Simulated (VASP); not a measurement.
**ZnCdO2 under changes of volume**

One of the cells (14.965 Å³/atom); the others are scaled copies at fixed shape and fractional positions:

```xyz
4
Lattice="3.4693 0.0000 0.0000 -1.7346 3.0045 0.0000 0.0000 0.0000 5.7431" Properties=species:S:1:pos:R:3 pbc="T T T"
Cd    1.7346    1.0015    2.8166
Zn    0.0000    0.0000    5.7255
O     0.0000    0.0000    3.7366
O     1.7346    1.0015    0.5628
```

The cell comes from a database or a generator and needn't be the stable form of this composition.

| Item | Value |
| --- | --- |
| Program | VASP 6.6.1 |
| Functional | PBE |
| Potentials or basis | VASP PAW PBE potentials, release 64 (Cd, Zn, O) |
| Cutoff | 520 eV |
| k mesh | 9 × 9 × 5 |
| Occupations | fermi-dirac, width 0.05 eV |
| Spin | no spin polarisation |

```csv
volume (Å³/atom),energy over the lowest point (meV/atom),pressure (GPa),largest force (eV/Å)
13.792,17.22,7.4,0.208
14.085,?,?,?
14.378,0.00,2.0,0.065
14.965,0.51,-2.3,0.094
15.259,6.24,-4.1,0.140
15.552,15.15,-5.8,0.181
```

**Question.** What does the run at 14.085 Å³/atom give?

**Answer.** Energy over the lowest point 6.13 meV/atom; pressure 4.5 GPa; largest force 0.134 eV/Å.

Worked out: A Birch-Murnaghan fit of order 3 (a polynomial in V^(-2/3)) to the other rows has its minimum at 14.65 Å³/atom with B0 = V·E''(V) = 108 GPa and B' = 4.6 at fixed shape and positions, which overstates the stiffness. It gives 6.14 meV/atom at 14.085 Å³/atom, against the run's 6.13, and -dE/dV = 4.7 GPa, against 4.5.

Energies are extrapolated to zero smearing.

Cost: 6 timed runs behind this (PBE equation of state; inputs of 4 atoms) took 95 s to 1.9 min of wall time each (median 1.7 min), on one MPI rank of AMD EPYC 7R13 (Zen 3). Launch command: `mpirun -np 1 vasp_std > vasp.out`. The hosts were shared with other jobs, which can slow a run.
